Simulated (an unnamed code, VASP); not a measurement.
**Cross-check of InSe between VASP and the unnamed code**

One calculation is typed for both programs; each brings its own data sets. How far apart do they land? Of the first pair: The cell is taken from a series of runs on this material, whose earlier steps may have relaxed, scaled, displaced or heated it; both programs get it as it stands.

Calculated with the unnamed code; plane waves, with VASP 6.6.1 beside it; PBE with D3(BJ).

### 1. Set-up

It takes space group R3m (No. 160, trigonal). The conventional cell has a = 4.037 Å, b = 4.037 Å, c = 24.903 Å, α = 90.00°, β = 90.00°, γ = 120.00°. In has 3 Se at 2.66 Å and 1 In at 2.79 Å nearest. Nearest to Se lie 3 In at 2.66 Å. Nearest to Se lie 3 In at 2.66 Å. Farther neighbours and most contacts between anions are not listed.

### 2. VASP: relaxation of cell and atoms, PBE with D3(BJ)

The relaxed volume is the usual yardstick between codes: in a stiff, nearly cubic crystal its relative difference is about their pressure difference at one cell divided by the bulk modulus.

Lines of VASP's logs that name or quote its potential files are left out.

Input file INCAR:

```
SYSTEM = InSe
PREC = Accurate
ENCUT = 500
EDIFF = 1E-07
NELM = 120
ISMEAR = -1
SIGMA = 0.02
LREAL = .FALSE.
ALGO = Normal
GGA = PE
IVDW = 12
NBANDS = 25
LORBIT = 11
LWAVE = .FALSE.
LCHARG = .FALSE.
ISIF = 3
IBRION = 2
NSW = 80
EDIFFG = -0.005
LASPH = .TRUE.
GGA_COMPAT = .FALSE.
NELMIN = 4
EFERMI = MIDGAP
KPAR = 2
```

Input file POSCAR:

```
InSe
1.0
    2.0184058040      1.1653271343      8.3011384018
   -2.0184058040      1.1653271343      8.3011384018
    0.0000000000     -2.3306542686      8.3011384018
In Se
2 2
Direct
    0.9999656214      0.9999656214      0.9999656214
    0.8878102268      0.8878102268      0.8878102268
    0.3848648817      0.3848648817      0.3848648817
    0.1696592701      0.1696592701      0.1696592701
```

Input file KPOINTS:

```
Automatic mesh
0
Gamma
8 8 8
0 0 0
```

Potentials, in the order of the species: In_d and Se (PBE family, release 64).

Launch:

```sh
mpirun -np 2 vasp_std
```

Numbers of over 12 decimals in the logs are rounded to 6 here.

Output:

```text
[banner, memory and clock lines left out]
running    2 mpi-ranks, on    1 nodes
 distrk:  each k-point on    1 cores,    2 groups
 distr:  one band on    1 cores,    1 groups

 POSCAR found type information on POSCAR InSe
 POSCAR found :  2 types and       4 ions
 LDA part: xc-table for (Slater+PW92), standard interpolation
 POSCAR, INCAR and KPOINTS ok, starting setup
 FFT: planning ... GRIDC
 FFT: planning ... GRID_SOFT
 FFT: planning ... GRID
 WAVECAR not read
 entering main loop
       N       E                     dE             d eps       ncg     rms          rms(c)
DAV:   1     0.329006497285E+03    0.32901E+03   -0.17145E+04  3250   0.163E+03
DAV:   2     0.230799875409E+02   -0.30593E+03   -0.29947E+03  3335   0.396E+02
DAV:   3    -0.130932126553E+02   -0.36173E+02   -0.35363E+02  4286   0.147E+02
DAV:   4    -0.145401614449E+02   -0.14469E+01   -0.14443E+01  3640   0.318E+01
DAV:   5    -0.146055908110E+02   -0.65429E-01   -0.65422E-01  5306   0.633E+00    0.642E+00
DAV:   6    -0.141660331197E+02    0.43956E+00   -0.10142E+00  4372   0.160E+01    0.400E+00
DAV:   7    -0.141542708390E+02    0.11762E-01   -0.37229E-01  4406   0.413E+00    0.126E+00
DAV:   8    -0.141536113453E+02    0.65949E-03   -0.29428E-02  4864   0.193E+00    0.564E-01
DAV:   9    -0.141548510324E+02   -0.12397E-02   -0.60744E-03  4051   0.623E-01    0.163E-01
DAV:  10    -0.141548801556E+02   -0.29123E-04   -0.36191E-04  4451   0.152E-01    0.804E-02
DAV:  11    -0.141550153274E+02   -0.13517E-03   -0.22458E-04  3918   0.121E-01    0.271E-02
DAV:  12    -0.141550102291E+02    0.50983E-05   -0.19682E-05  5141   0.501E-02    0.147E-02
DAV:  13    -0.141550140339E+02   -0.38048E-05   -0.72675E-06  3983   0.168E-02    0.802E-03
DAV:  14    -0.141550152697E+02   -0.12358E-05   -0.30008E-06  3418   0.158E-02    0.264E-03
DAV:  15    -0.141550153820E+02   -0.11228E-06   -0.22087E-07  3587   0.352E-03    0.692E-04
DAV:  16    -0.141550153813E+02    0.71350E-09   -0.44796E-08  2341   0.135E-03
   1 F= -.15354100E+02 E0= -.15354099E+02  d E =-.153541E+02
 curvature:   0.00 expect dE= 0.000E+00 dE for cont linesearch  0.000E+00
 trial: gam= 0.00000 g(F)=  0.366E-04 g(S)=  0.523E-04 ort = 0.000E+00 (trialstep = 0.100E+01)
 search vector abs. value=  0.889E-04
 bond charge predicted
       N       E                     dE             d eps       ncg     rms          rms(c)
DAV:   1    -0.141573554596E+02   -0.23401E-02   -0.21194E-02  4136   0.213E+00    0.165E-01
DAV:   2    -0.141568739826E+02    0.48148E-03   -0.18313E-03  4146   0.648E-01    0.574E-02
DAV:   3    -0.141567903847E+02    0.83598E-04   -0.35440E-04  4207   0.285E-01    0.238E-02
DAV:   4    -0.141567863828E+02    0.40019E-05   -0.30448E-05  3530   0.362E-02    0.141E-02
DAV:   5    -0.141567832623E+02    0.31205E-05   -0.24294E-06  4533   0.227E-02    0.107E-02
DAV:   6    -0.141567813683E+02    0.18940E-05   -0.63183E-07  3507   0.833E-03    0.306E-03
DAV:   7    -0.141567813361E+02    0.32168E-07   -0.23269E-07  2256   0.635E-03
   2 F= -.15354116E+02 E0= -.15354115E+02  d E =-.161886E-04
 trial-energy change:   -0.000016  1 .order   -0.000022   -0.000089    0.000045
 step:   0.6018(harm=  0.6655)  dis= 0.00042  next Energy=   -15.354125 (dE=-0.255E-04)
 bond charge predicted
       N       E                     dE             d eps       ncg     rms          rms(c)
DAV:   1    -0.141561839139E+02    0.59745E-03   -0.33594E-03  4136   0.849E-01    0.659E-02
DAV:   2    -0.141561042149E+02    0.79699E-04   -0.29187E-04  4151   0.259E-01    0.228E-02
DAV:   3    -0.141560923664E+02    0.11848E-04   -0.55951E-05  4215   0.113E-01    0.964E-03
DAV:   4    -0.141560936074E+02   -0.12409E-05   -0.48584E-06  3651   0.144E-02    0.589E-03
DAV:   5    -0.141560942202E+02   -0.61282E-06   -0.35409E-07  3791   0.923E-03    0.358E-03
DAV:   6    -0.141560949239E+02   -0.70370E-06   -0.11056E-07  2408   0.339E-03    0.924E-04
DAV:   7    -0.141560949360E+02   -0.12099E-07   -0.44119E-08  1750   0.323E-03
   3 F= -.15354126E+02 E0= -.15354125E+02  d E =-.261839E-04
 curvature:  -0.32 expect dE=-0.705E-06 dE for cont linesearch -0.613E-07
 trial: gam=-0.02165 g(F)=  0.152E-05 g(S)=  0.676E-06 ort = 0.412E-05 (trialstep = 0.920E+00)
 search vector abs. value=  0.206E-05
 reached required accuracy - stopping structural energy minimisation
```

Hardware: 2 MPI ranks of Intel Xeon Platinum 8559C (Emerald Rapids), shared host.

From OUTCAR (step 2):

```text
ion  position               nearest neighbor table
   1  1.000  1.000  1.000-   3 2.66   3 2.66   3 2.66   2 2.79
   2  0.888  0.888  0.888-   4 2.66   4 2.66   4 2.66   1 2.79
   3  0.385  0.385  0.385-   1 2.66   1 2.66   1 2.66
   4  0.170  0.170  0.170-   2 2.66   2 2.66   2 2.66

  LATTYP: Found a trigonal (rhomboedric) cell.
 ALAT       =     8.6221138989
 COS(alpha) =     0.8903977532

 Subroutine GETGRP returns: Found  6 space group operations
 (whereof  6 operations were pure point group operations)

The static configuration has the point symmetry C_3v.

 Found     65 irreducible k-points:

   k-points           NKPTS =     65   k-points in BZ     NKDIM =     65   number of bands    NBANDS=     25

   dimension x,y,z NGX =    64 NGY =   64 NGZ =   64
   dimension x,y,z NGXF=   128 NGYF=  128 NGZF=  128

   ENCUT  =  500.0 eV  36.75 Ry    6.06 a.u.  15.72 15.72 15.72*2*pi/ulx,y,z

   NELECT =      38.0000    total number of electrons

 k-points in reciprocal lattice and weights: Automatic mesh
   0.00000000  0.00000000  0.00000000       0.002
   0.12500000 -0.00000000  0.00000000       0.012
   0.25000000 -0.00000000  0.00000000       0.012
   0.37500000  0.00000000  0.00000000       0.012
   0.50000000 -0.00000000  0.00000000       0.006
   0.12500000  0.12500000  0.00000000       0.012
   0.25000000  0.12500000  0.00000000       0.023
   0.37500000  0.12500000  0.00000000       0.023
   0.50000000  0.12500000  0.00000000       0.023
[...]
-0.37500000  0.50000000  0.37500000       0.012
   0.50000000  0.50000000  0.50000000       0.002

 Edisp (eV)   -1.19733

 average (electrostatic) potential at core
       1 -97.1844       2 -97.1849       3 -54.0823       4 -54.0858

 E-fermi :   4.2763

 k-point     1 :       0.0000    0.0000    0.0000
  band No.  band energies     occupation
    ...
     15       2.5322      2.00000
     16       2.7456      2.00000
     17       2.7456      2.00000
     18       2.8870      2.00000
     19       2.8870      2.00000
     20       5.8123      0.00000
     21       6.1351      0.00000
     22       8.3670      0.00000
     23       8.3670      0.00000
     24       9.2242      0.00000
    ...

 k-point     2 :       0.1250   -0.0000    0.0000
  band No.  band energies     occupation
    ...
     15       1.7841      2.00000
     16       2.4602      2.00000
     17       2.5540      2.00000
     18       2.7333      2.00000
     19       2.9949      2.00000
     20       6.0753      0.00000
     21       6.7900      0.00000
     22       7.6846      0.00000
     23       8.5053      0.00000
     24       8.8810      0.00000
    ...

 k-point     3 :       0.2500   -0.0000    0.0000
  band No.  band energies     occupation
    ...
     15       0.6314      2.00000
     16       2.1735      2.00000
     17       2.1784      2.00000
     18       2.3744      2.00000
     19       3.0834      2.00000
     20       6.0384      0.00000
     21       6.2112      0.00000
     22       8.0985      0.00000
     23       8.2750      0.00000
     24       8.7122      0.00000
    ...

 Edisp (eV)   -1.19803

  Total      -0.00474    -0.00474     0.00333     0.00000     0.00000     0.00000
  in kB      -0.06480    -0.06480     0.04550     0.00000     0.00000     0.00000
  external pressure =       -0.03 kB  Pullay stress =        0.00 kB

  energy-cutoff  :      500.00
  volume of cell :      117.25
      direct lattice vectors                 reciprocal lattice vectors
     2.018982513  1.165660097  8.303256715     0.247649495  0.142980503  0.040144891
    -2.018982513  1.165660097  8.303256715    -0.247649495  0.142980503  0.040144891
     0.000000000 -2.331320194  8.303256715     0.000000000 -0.285961005  0.040144891

 POSITION                                       TOTAL-FORCE (eV/Angst)
 -----------------------------------------------------------------------------------
      0.00000      0.00000     24.90853        -0.000000      0.000000     -0.001821
      0.00000      0.00000     22.11553         0.000000      0.000000      0.001802
      0.00000      0.00000      9.58732         0.000000      0.000000      0.003545
      0.00000      0.00000      4.22575        -0.000000     -0.000000     -0.003527
 -----------------------------------------------------------------------------------
    total drift:                                0.000000      0.000000      0.000173

  FREE ENERGIE OF THE ION-ELECTRON SYSTEM (eV)
  ---------------------------------------------------
  free  energy   TOTEN  =       -15.3541257984 eV

  energy  without entropy=      -15.3541247489  energy(sigma->0) =      -15.35412527

 reached required accuracy - stopping structural energy minimisation

 total charge
# of ion       s       p       d       tot
------------------------------------------
    1        0.860   0.654   9.882  11.397
    2        0.860   0.656   9.882  11.398
    3        1.475   2.329   0.022   3.826
    4        1.474   2.330   0.023   3.826
--------------------------------------------------
tot          4.670   5.969  19.809  30.447

[... 3 further parts left out ...]
```

The run keeps the 6 symmetry operations of its start, so it cannot find a distortion of lower symmetry.

[end of part 1 of 3]

[Lines on the potential files, build, host, timing and source positions are cut from VASP's logs without a mark.]

[Logs are printed without paths, hosts, clocks, repeated set-up lines and the standing remarks that a program may print on its own settings, such as how far it seeks lower states.]

[Hosts, paths, dates, database ids (printed as entryN), source tags and the programs' standing remarks are cut or masked in the printed files.]

[VASP runs that did not converge can be left out without a line of their own.]
